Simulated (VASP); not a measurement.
# CsBe3 (Pmm2) in VASP: single point with PBE

Aim: the single point of CsBe3 with PBE.

Program: VASP 6.6.1. These are calculated values, not measurements. Logs are shortened: lines on timing, memory, paths and dates and some standing lists are left out, and cuts for length are marked.

## (1) The cell of the first run

The structure is orthorhombic, space group Pmm2 (No. 25). The conventional cell has a = 3.204 Å, b = 4.184 Å, c = 7.201 Å, α = 90.00°, β = 90.00°, γ = 90.00°. Within 4.2 Å of Cs (site symmetry mm2) lie 4 Cs at 3.20 to 4.18 Å and 10 Be at 3.46 to 4.12 Å. Be (site symmetry mm2) has 8 Be at 2.60 to 3.20 Å within 3.4 Å. Within 3.4 Å of Be (site symmetry mm2) lie 6 Be at 2.60 to 3.20 Å. Within 3.5 Å of Be (site symmetry mm2) lie 8 Be at 2.69 to 3.20 Å and 2 Cs at 3.49 Å.

## (2) Single point, PBE (Mg replaced by Be, lengths x 0.879, strained)

File INCAR:

```
PREC = Accurate ; ENCUT = 520
EDIFF = 1E-6 ; ISMEAR = 0
SIGMA = 0.1 ; LREAL = False
LASPH = True ; NELM = 100
ALGO = Normal ; ISIF = 2
LWAVE = False ; LCHARG = False
GGA = PE ; NBANDS = 16
```

File KPOINTS:

```
Automatic mesh
0
Gamma
  6 4 4
```

File POSCAR:

```
CsBe3
1.0
    3.2039181595      0.0000000000      0.0000000000
    0.0000000000      4.1841943215      0.0000000000
    0.0000000000      0.0000000000      7.2012666892
Cs Be
1 3
Direct
    0.5000000000      0.0000000000      0.1375930000
    0.0000000000      0.0000000000      0.6641890000
    0.0000000000      0.5000000000      0.4491800000
    0.5000000000      0.5000000000      0.7490380000
```

Potentials or basis: VASP PAW PBE potentials, release 64 (Cs_sv, Be).

Command:

```
$ cat potpaw_PBE.64/Cs_sv/POTCAR potpaw_PBE.64/Be/POTCAR > POTCAR
$ mpirun -np 1 vasp_std > vasp.out
```

OUTCAR:

```text
PREC = Accurate
   ENCUT = 520
   EDIFF = 1E-6
   ISMEAR = 0
   LREAL = False
   LASPH = True
   NELM = 100
   ISIF = 2
   GGA = PE

 ion  position               nearest neighbor table
   1  0.500  0.000  0.138-
   2  0.000  0.000  0.664-
   3  0.000  0.500  0.449-
   4  0.500  0.500  0.749-

  LATTYP: Found a simple orthorhombic cell.
 ALAT       =     3.2039181595
 B/A-ratio  =     1.3059616736
 C/A-ratio  =     2.2476437695

  Lattice vectors:

 A1 = (   3.2039181595,   0.0000000000,   0.0000000000)
 A2 = (   0.0000000000,   4.1841943215,   0.0000000000)
 A3 = (   0.0000000000,   0.0000000000,   7.2012666892)

Analysis of symmetry for initial positions (statically):
=====================================================================
 Subroutine PRICEL returns:
 Original cell was already a primitive cell.

 Routine SETGRP: Setting up the symmetry group for a
 simple orthorhombic supercell.

 Subroutine GETGRP returns: Found  4 space group operations
 (whereof  4 operations were pure point group operations)
 out of a pool of  8 trial point group operations.

The static configuration has the point symmetry C_2v.

Analysis of symmetry for dynamics (positions and initial velocities):
=====================================================================
 Subroutine PRICEL returns:
 Original cell was already a primitive cell.

 Routine SETGRP: Setting up the symmetry group for a
 simple orthorhombic supercell.

 Subroutine GETGRP returns: Found  4 space group operations
 (whereof  4 operations were pure point group operations)
 out of a pool of  8 trial point group operations.

The dynamic configuration has the point symmetry C_2v.

 Subroutine INISYM returns: Found  4 space group operations
 (whereof  4 operations are pure point group operations),
 and found     1 'primitive' translations

----------------------------------------------------------------------------------------

                                     Primitive cell

  volume of cell :      96.5389

  direct lattice vectors                    reciprocal lattice vectors
     3.203918160  0.000000000  0.000000000     0.312117835  0.000000000  0.000000000
     0.000000000  4.184194321  0.000000000     0.000000000  0.238994636  0.000000000
     0.000000000  0.000000000  7.201266689     0.000000000  0.000000000  0.138864459

  length of vectors
     3.203918160  4.184194321  7.201266689     0.312117835  0.238994636  0.138864459

  position of ions in fractional coordinates (direct lattice)
     0.500000000  0.000000000  0.137593000
     0.000000000  0.000000000  0.664189000
     0.000000000  0.500000000  0.449180000
     0.500000000  0.500000000  0.749038000

  ion indices of the primitive-cell ions
   primitive index   ion index
                 1           1
                 2           2
                 3           3
                 4           4

----------------------------------------------------------------------------------------

 KPOINTS: Automatic mesh

Automatic generation of k-mesh.
 Grid dimensions read from file:
 generate k-points for:    6    4    4

 Generating k-lattice:

  Cartesian coordinates                     Fractional coordinates (reciprocal lattice)
     0.052019639  0.000000000  0.000000000     0.166666667  0.000000000  0.000000000
     0.000000000  0.059748659  0.000000000     0.000000000  0.250000000  0.000000000
     0.000000000  0.000000000  0.034716115     0.000000000  0.000000000  0.250000000

  Length of vectors
     0.052019639  0.059748659  0.034716115

  Shift w.r.t. Gamma in fractional coordinates (k-lattice)
     0.000000000  0.000000000  0.000000000

 Subroutine IBZKPT returns following result:
 ===========================================

 Found     36 irreducible k-points:

 Following reciprocal coordinates:
            Coordinates               Weight
  0.000000  0.000000  0.000000      1.000000
  0.166667  0.000000  0.000000      2.000000
  0.333333  0.000000  0.000000      2.000000
  0.500000  0.000000  0.000000      1.000000
  0.000000  0.250000  0.000000      2.000000
  0.166667  0.250000  0.000000      4.000000
[... 16 lines left out ...]
  0.333333  0.500000  0.250000      4.000000
  0.500000  0.500000  0.250000      2.000000
 [... further k-points ...]
   k-points           NKPTS =     36   k-points in BZ     NKDIM =     36   number of bands    NBANDS=     16
   number of dos      NEDOS =    301   number of ions     NIONS =      4
   total plane-waves  NPLWV =  41472
   dimension x,y,z NGX =    24 NGY =   32 NGZ =   54
   dimension x,y,z NGXF=    48 NGYF=   64 NGZF=  108
   ions per type =               1   3
   NGX,Y,Z   is equivalent  to a cutoff of  12.45, 12.71, 12.47 a.u.
   NGXF,Y,Z  is equivalent  to a cutoff of  24.91, 25.43, 24.93 a.u.
 SYSTEM =  unknown system
   PREC   = accura    normal or accurate (medium, high low for compatibility)
   ISTART =      0    job   : 0-new  1-cont  2-samecut
   ICHARG =      2    charge: 1-file 2-atom 10-const
   ISPIN  =      1    spin polarized calculation?
   LNONCOLLINEAR =      F non collinear calculations
   LSORBIT =      F    spin-orbit coupling
   LASPH  =      T    aspherical Exc in radial PAW
   ENCUT  =  520.0 eV  38.22 Ry    6.18 a.u.   5.96  7.78 13.39*2*pi/ulx,y,z
   NELM   =    100;   NELMIN=  2; NELMDL= -5     # of ELM steps
   EDIFF  = 0.1E-05   stopping-criterion for ELM
   LREAL  =      F    real-space projection
   EDIFFG = 0.1E-04   stopping-criterion for IOM
   NSW    =      0    number of steps for IOM
   IBRION =     -1    ionic relax: 0-MD 1-quasi-New 2-CG
   NFREE  =      0    steps in history (QN), initial steepest desc. (CG)
   ISIF   =      2    stress and relaxation
   ISYM   =      2    0-nonsym 1-usesym 2-fastsym
   POTIM  = 0.5000    time-step for ionic-motion
   TEBEG  =    0.0;   TEEND  =   0.0 temperature during run
   PSTRESS=    0.0 pullay stress
   NELECT =      15.0000    total number of electrons
   NUPDOWN=      -1.0000    fix difference up-down
   EMIN   =  10.00;   EMAX   =-10.00  energy-range for DOS
   EFERMI =   0.00;   METHOD = LEGACY
   ISMEAR =     0;   SIGMA  =   0.10  broadening in eV -4-tet -1-fermi 0-gaus
   EFERMI_NEDOS =   21; number of points for ismear=-14 and -15
   IALGO  =     38    algorithm
   IMIX   =      4    mixing-type and parameters
     AMIX     =   0.40;   BMIX     =  1.00
     AMIX_MAG =   1.60;   BMIX_MAG =  1.00
  volume/ion in A,a.u.               =      24.13       162.87
  Fermi-wavevector in a.u.,A,eV,Ry     =   0.880112  1.663170 10.539030  0.774597
  Thomas-Fermi vector in A             =   2.000428
   LORBIT       =      0    0 simple, 1 ext, 2 COOP (PROOUT), +10 PAW based schemes
   GGA     = PE    functional components
   LHFCALC =     F    Hartree Fock is set to
   AEXX    =    0.0000 exact exchange contribution
   IVDW    =     0    specifies the selected vdW correction
   LEPSILON=     F    determine dielectric tensor
   LRPA    =     F    only Hartree local field effects (RPA)
 non-spin polarized calculation
 Gauss-broadening in eV      SIGMA  =   0.10
  energy-cutoff  :      520.00
  volume of cell :       96.54
 maximum number of plane-waves:      2619
 NGX is ok and might be reduce to    24
   NGX = 11   NGY = 15   NGZ = 27

 number of electron      14.9999999 magnetization

 Free energy of the ion-electron system (eV)
  ---------------------------------------------------
  ext. energy  EPLUGINS =         0.00000000
  ---------------------------------------------------
  free energy    TOTEN  =        -7.15621709 eV

  energy without entropy =       -7.14540441  energy(sigma->0) =       -7.15081075

 E-fermi :   2.2833     XC(G=0):  -8.3325

 val. band max:        2.2577657581   @ k =   0.1667   0.0000   0.2500
 cond. band min:       2.3089893889   @ k =   0.3333   0.5000   0.5000
 fundamental gap:      0.0512236308
 Fermi energy:         2.2833175527

 k-point     1 :       0.0000    0.0000    0.0000
  band No.  band energies     occupation
      1     -20.7865      2.00000
      2      -7.6793      2.00000
      3      -7.2397      2.00000
      4      -5.3021      2.00000
      5      -3.9648      2.00000
      6       0.2095      2.00000
[... 8 lines left out ...]
     15       8.9145      0.00000
     16       9.6078      0.00000

 k-point     2 :       0.1667    0.0000    0.0000
  band No.  band energies     occupation
      1     -20.6169      2.00000
      2      -7.4928      2.00000
      3      -7.0855      2.00000
      4      -6.6280      2.00000
      5      -3.6088      2.00000
      6       0.4227      2.00000
[... 8 lines left out ...]
     15       7.2615      0.00000
     16       8.8824      0.00000

 k-point     3 :       0.3333    0.0000    0.0000
  band No.  band energies     occupation
      1     -20.2412      2.00000
      2      -8.6024      2.00000
      3      -7.0704      2.00000
      4      -6.7486      2.00000
      5      -2.5859      2.00000
      6       0.8883      2.00000
[... 8 lines left out ...]
     15       6.9263      0.00000
     16       7.8244      0.00000

 k-point     4 :       0.5000    0.0000    0.0000
  band No.  band energies     occupation
      1     -20.0303      2.00000
      2      -9.4351      2.00000
      3      -6.8285      2.00000
      4      -6.5627      2.00000
      5      -1.0742      2.00000
      6      -0.6966      2.00000
[... 8 lines left out ...]
     15       7.3421      0.00000
     16       7.3928      0.00000

 k-point     5 :       0.0000    0.2500    0.0000
  band No.  band energies     occupation
      1     -20.7537      2.00000
      2      -7.7374      2.00000
      3      -7.5847      2.00000
      4      -5.2748      2.00000
      5      -3.4940      2.00000
      6      -0.0375      2.00000
[... 8 lines left out ...]
     15       8.4483      0.00000
     16       9.0947      0.00000

 k-point     6 :       0.1667    0.2500    0.0000
  band No.  band energies     occupation
      1     -20.5848      2.00000
      2      -7.5611      2.00000
      3      -7.4040      2.00000
      4      -6.5798      2.00000
      5      -3.1500      2.00000
      6       0.2718      2.00000
[... 8 lines left out ...]
     15       8.1467      0.00000
     16       8.4896      0.00000

 k-point     7 :       0.3333    0.2500    0.0000
  band No.  band energies     occupation
      1     -20.2111      2.00000
      2      -8.5444      2.00000
      3      -7.1620      2.00000
      4      -6.9978      2.00000
      5      -2.1527      2.00000
      6       1.0223      2.00000
[... 8 lines left out ...]
     15       7.3736      0.00000
     16       8.5779      0.00000

 k-point     8 :       0.5000    0.2500    0.0000
  band No.  band energies     occupation
      1     -20.0014      2.00000
      2      -9.3728      2.00000
      3      -6.9386      2.00000
      4      -6.7664      2.00000
      5      -0.7601      2.00000
      6      -0.2187      2.00000
[... 8 lines left out ...]
     15       7.9463      0.00000
     16       8.1667      0.00000

 k-point     9 :       0.0000    0.5000    0.0000
  band No.  band energies     occupation
      1     -20.7203      2.00000
      2      -8.1568      2.00000
      3      -7.4874      2.00000
      4      -5.2472      2.00000
      5      -2.4589      2.00000
      6      -1.7802      2.00000
[... 8 lines left out ...]
     15       9.3140      0.00000
     16       9.7558      0.00000
[... 172 lines left out ...]
 k-point    19 :       0.3333    0.2500    0.2500
  band No.  band energies     occupation
      1     -20.2110      2.00000
      2      -8.5439      2.00000
      3      -7.1611      2.00000
      4      -7.0074      2.00000
      5      -2.0947      2.00000
      6       0.9041      2.00000
[... 8 lines left out ...]
     15       7.6611      0.00000
     16       8.1549      0.00000

 k-point    20 :       0.5000    0.2500    0.2500
  band No.  band energies     occupation
      1     -20.0014      2.00000
      2      -9.3725      2.00000
      3      -6.9382      2.00000
      4      -6.7724      2.00000
      5      -0.8234      2.00000
      6      -0.1268      2.00000
[... 8 lines left out ...]
     15       7.2715      0.00000
     16       8.4303      0.00000

 k-point    21 :       0.0000    0.5000    0.2500
  band No.  band energies     occupation
      1     -20.7203      2.00000
      2      -8.1544      2.00000
      3      -7.4984      2.00000
      4      -5.2471      2.00000
      5      -2.5648      2.00000
      6      -1.6014      2.00000
[... 8 lines left out ...]
     15       9.3872      0.00000
     16       9.8331      0.00000

 k-point    22 :       0.1667    0.5000    0.2500
  band No.  band energies     occupation
      1     -20.5522      2.00000
      2      -7.9621      2.00000
      3      -7.3223      2.00000
      4      -6.5348      2.00000
      5      -2.2391      2.00000
      6      -1.2687      2.00000
[... 8 lines left out ...]
     15       8.1345      0.00000
     16       9.3273      0.00000

 k-point    23 :       0.3333    0.5000    0.2500
  band No.  band energies     occupation
      1     -20.1804      2.00000
      2      -8.4830      2.00000
      3      -7.5265      2.00000
      4      -6.9290      2.00000
      5      -1.2902      2.00000
      6      -0.3105      2.00000
[... 8 lines left out ...]
     15       8.4782      0.00000
     16       8.8066      0.00000

 k-point    24 :       0.5000    0.5000    0.2500
  band No.  band energies     occupation
      1     -19.9721      2.00000
      2      -9.3082      2.00000
      3      -7.2747      2.00000
      4      -6.7067      2.00000
      5      -0.1940      2.00000
      6       0.9672      2.00000
[... 8 lines left out ...]
     15       6.8150      0.00000
     16       7.7643      0.00000

 [... further k-points ...]
[... 5 lines left out ...]
  --------------------------------------------------------------------------------------
  -------------------------------------------------------------------------------------
  Total       -1.8499580     -4.3349574     -2.5316693      0.0000000      0.0000000      0.0000000
  in kB      -30.7022574    -71.9437822    -42.0160678      0.0000000      0.0000000      0.0000000
  external PRESSURE =     -48.2207024 kB  Pullay stress =       0.0000000 kB

 VOLUME and BASIS-vectors are now :
 -----------------------------------------------------------------------------
  energy-cutoff  :      520.00
  volume of cell :       96.54
      direct lattice vectors                 reciprocal lattice vectors
     3.203918160  0.000000000  0.000000000     0.312117835  0.000000000  0.000000000
     0.000000000  4.184194321  0.000000000     0.000000000  0.238994636  0.000000000
     0.000000000  0.000000000  7.201266689     0.000000000  0.000000000  0.138864459

 POSITION                                       TOTAL-FORCE (eV/Angst)
 -----------------------------------------------------------------------------------
      1.60196      0.00000      0.99084         0.000000      0.000000      0.052785
      0.00000      0.00000      4.78300         0.000000      0.000000     -0.334316
      0.00000      2.09210      3.23466         0.000000      0.000000      1.976996
      1.60196      2.09210      5.39402         0.000000      0.000000     -1.695465
 -----------------------------------------------------------------------------------
    total drift:                                0.000000      0.000000      0.000243

  FREE ENERGIE OF THE ION-ELECTRON SYSTEM (eV)
  ---------------------------------------------------
  free  energy   TOTEN  =        -7.1562170929 eV

  energy  without entropy=       -7.1454044067  energy(sigma->0) =       -7.15081075
```

Run time: 29 s. Hardware: 1 thread of Intel Xeon Platinum 8488C (Sapphire Rapids), shared host; peak memory 0.21 GiB.

Results:

| Item | Value |
| --- | --- |
| Free energy | -7.1562 eV |
| Pressure | -4.8 GPa |
| Largest force | 1.977 eV/Å |

Forces in eV/Å, atoms in the order of the input:
```
Cs   0.000  0.000  0.053
Be   0.000  0.000 -0.334
Be   0.000  0.000  1.977
Be   0.000  0.000 -1.695
```

Levels at points of the mesh, in eV from the Fermi level:
| k point | band 4 | band 5 | band 6 | band 7 | band 8 | band 9 | band 10 | band 11 |
| --- | --- | --- | --- | --- | --- | --- | --- | --- |
| (0.00, 0.00, 0.00) | -7.59 | -6.25 | -2.07 | -1.15 | -0.27 | 1.89 | 2.41 | 2.70 |
| (0.50, 0.00, 0.00) | -8.85 | -3.36 | -2.98 | -1.17 | 0.84 | 1.76 | 1.96 | 2.35 |
| (0.00, 0.50, 0.00) | -7.53 | -4.74 | -4.06 | -2.24 | 0.06 | 1.02 | 2.81 | 4.23 |
| (0.50, 0.50, 0.00) | -8.99 | -2.54 | -1.19 | -1.17 | -0.94 | -0.44 | 0.40 | 0.44 |
| (0.00, 0.00, 0.50) | -7.59 | -5.85 | -3.34 | -0.47 | 0.22 | 1.44 | 2.58 | 2.86 |
| (0.50, 0.00, 0.50) | -8.85 | -3.55 | -2.67 | -0.28 | -0.20 | 1.21 | 1.94 | 3.17 |
| (0.00, 0.50, 0.50) | -7.53 | -4.94 | -3.67 | -1.19 | -1.02 | -0.21 | 2.95 | 4.98 |
| (0.50, 0.50, 0.50) | -8.99 | -2.40 | -1.43 | -1.31 | -0.97 | -0.97 | 1.35 | 1.77 |

Caveat: the k points lie up to 0.38 Å⁻¹ apart; the cell differs from its parent crystal (Mg replaced by Be, lengths x 0.879, strained); spin-orbit coupling is left out, which moves the levels of the heavy elements; forces of over 1 eV/Å act on the atoms, so gaps and moduli don't describe the material at rest.
